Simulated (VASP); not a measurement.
**TaRu: single point with r2SCAN**

Crystal: TaRu.

```
Ta Ru
1.0
     3.18700    0.00000    0.00000
     0.00000    3.18700    0.00000
     0.00000    0.00000    3.18700
Ta Ru
1 1
Direct
  0.50000 0.50000 0.51177
  0.00000 0.00000 0.00000
```

This cell differs from its parent crystal: all Ta atoms moved +0.037 Å, as atom 1 along Cartesian [0 0 1].

```yaml
Program: VASP 6.6.1
Task: single point
Functional: r2SCAN
Potentials_or_basis: VASP PAW PBE potentials, release 64 (Ta_pv, Ru_pv)
Cutoff: 520 eV
k_mesh: 16 × 16 × 16
Occupations: gaussian, width 0.15 eV
Spin: no spin polarisation
```

```json
{
  "Pressure": "-6.5 GPa",
  "Largest force": "0.147 eV/Å",
  "Band gap on the k mesh": "zero (an odd number of electrons rules out a gap without spin polarisation)"
}
```

Forces in eV/Å, atoms in the order of the input:
```
Ta   0.000  0.000 -0.147
Ru   0.000  0.000  0.147
```

Stress tensor (GPa, compression positive):
```
-6.48  0.00  0.00
 0.00 -6.48  0.00
 0.00  0.00 -6.64
```

Levels at points of the mesh, in eV from the Fermi level:
```csv
k point,band 11,band 12,band 13,band 14,band 15,band 16
"(0.00, 0.00, 0.00)",-2.55,-2.55,1.03,1.05,4.07,4.07
"(0.50, 0.00, 0.00)",-2.62,-2.31,-1.60,-0.03,-0.02,0.79
"(0.00, 0.00, 0.50)",-2.61,-2.42,-1.59,-0.04,-0.04,0.79
"(0.50, 0.50, 0.00)",-0.36,0.10,0.28,0.28,1.61,4.18
"(0.00, 0.50, 0.50)",-0.36,0.06,0.27,0.33,1.64,4.18
"(0.50, 0.50, 0.50)",-3.13,-3.13,-0.28,-0.28,4.36,4.37
```

It took 3.1 min on 1 thread of Intel(R) Xeon(R) 6975P-C (Granite Rapids) (shared host), peak memory 0.37 GiB.

Caveat: the cell differs from its parent crystal (all Ta atoms moved +0.037 Å, as atom 1 along Cartesian [0 0 1]); the cell stands under tension; the PAW data sets were made with another functional, which shifts forces and pressure a little; spin-orbit coupling is left out, which moves the levels of the heavy elements.
